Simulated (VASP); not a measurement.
TiNCl under changes of volume

One of the cells (15.727 Å³/atom); the others are scaled copies at fixed shape and fractional positions:

```xyz
6
Lattice="3.2065 0.0000 0.0000 0.0000 3.9000 0.0000 0.0000 0.0000 7.5458" Properties=species:S:1:pos:R:3 pbc="T T T"
Ti    1.6032    0.0000    6.7916
Ti    0.0000    1.9500    0.7542
Cl    0.0000    0.0000    4.9883
Cl    1.6032    1.9500    2.5575
N     0.0000    0.0000    0.3916
N     1.6032    1.9500    7.1542
```

```yaml
Program: VASP 6.6.1
Functional: LDA
Potentials_or_basis: VASP PAW LDA potentials, release 64 (Ti_sv, Cl, N)
Cutoff: 520 eV
k_mesh: 8 × 6 × 4
Occupations: gaussian, width 0.02 eV
Spin: no spin polarisation
```

```tsv
volume (Å³/atom)	energy over the lowest point (meV/atom)	pressure (GPa)	gap on the mesh (eV)	largest force (eV/Å)
15.098	?	?	?	?
15.412	3.21	3.1	0.45	0.218
15.727	0.00	0.1	0.47	0.020
16.041	2.39	-2.6	0.48	0.164
16.356	9.83	-5.1	0.49	0.334
```

Q: What does the run at 15.098 Å³/atom give?

A: Energy over the lowest point 12.61 meV/atom; pressure 6.4 GPa; gap on the mesh 0.43 eV; largest force 0.432 eV/Å.

Worked out: A Birch-Murnaghan fit of order 2 (a polynomial in V^(-2/3)) to the other rows has its minimum at 15.74 Å³/atom with B0 = V·E''(V) = 141 GPa at fixed shape and positions, which overstates the stiffness. It gives 12.56 meV/atom at 15.098 Å³/atom, against the run's 12.61, and -dE/dV = 6.4 GPa, against 6.4. 

Energies are extrapolated to zero smearing.

A mesh can miss the band edges.

Cost: 5 timed runs behind this (LDA equation of state; inputs of 6 atoms) took 28 to 29 s of wall time each (median 28 s), on 2 MPI ranks of Intel Xeon 6975P-C (Granite Rapids). Launch command: `mpirun -np 2 vasp_std > vasp.out`. The hosts were shared with other jobs, which can slow a run.
